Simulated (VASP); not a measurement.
**BIr under changes of volume**

One of the cells (10.689 Å³/atom); the others are scaled copies at fixed shape and fractional positions:

```xyz
2
Lattice="3.0210 0.0000 0.0000 -1.5105 2.6163 0.0000 0.0000 0.0000 2.7047" Properties=species:S:1:pos:R:3 pbc="T T T"
Ir    1.5105    0.8721    0.0000
B     0.0000    0.0000    1.3523
```

The cell comes from a database or a generator and needn't be the stable form of this composition.

```yaml
Program: VASP 6.6.1
Functional: PBEsol
Potentials_or_basis: VASP PAW PBE potentials, release 64 (Ir, B)
Cutoff: 520 eV
k_mesh: 8 × 8 × 8
Occupations: fermi-dirac, width 0.05 eV
Spin: no spin polarisation
```

```tsv
volume (Å³/atom)	energy over the lowest point (meV/atom)	pressure (GPa)
10.261	19.40	15.1
10.475	4.67	7.1
10.689	0.00	-0.1
10.903	?	?
11.116	16.71	-12.1
```

Q: What does the run at 10.903 Å³/atom give?

A: Energy over the lowest point 4.32 meV/atom; pressure -6.4 GPa.

Worked out: A Birch-Murnaghan fit of order 2 (a polynomial in V^(-2/3)) to the other rows has its minimum at 10.69 Å³/atom with B0 = V·E''(V) = 337 GPa at fixed shape and positions, which overstates the stiffness. It gives 4.30 meV/atom at 10.903 Å³/atom, against the run's 4.32, and -dE/dV = -6.4 GPa, against -6.4.

Energies are extrapolated to zero smearing.

Caveats: the PAW data sets were made with another functional, which shifts forces and pressure a little.

Run times: 5 timed runs behind this (PBEsol equation of state; inputs of 2 atoms) took 7.6 to 9.5 s of wall time each (median 8.6 s), on one MPI rank of Intel Xeon Platinum 8488C (Sapphire Rapids). Launch command: `mpirun -np 1 vasp_std > vasp.out`. The hosts were shared, so the times are rough.
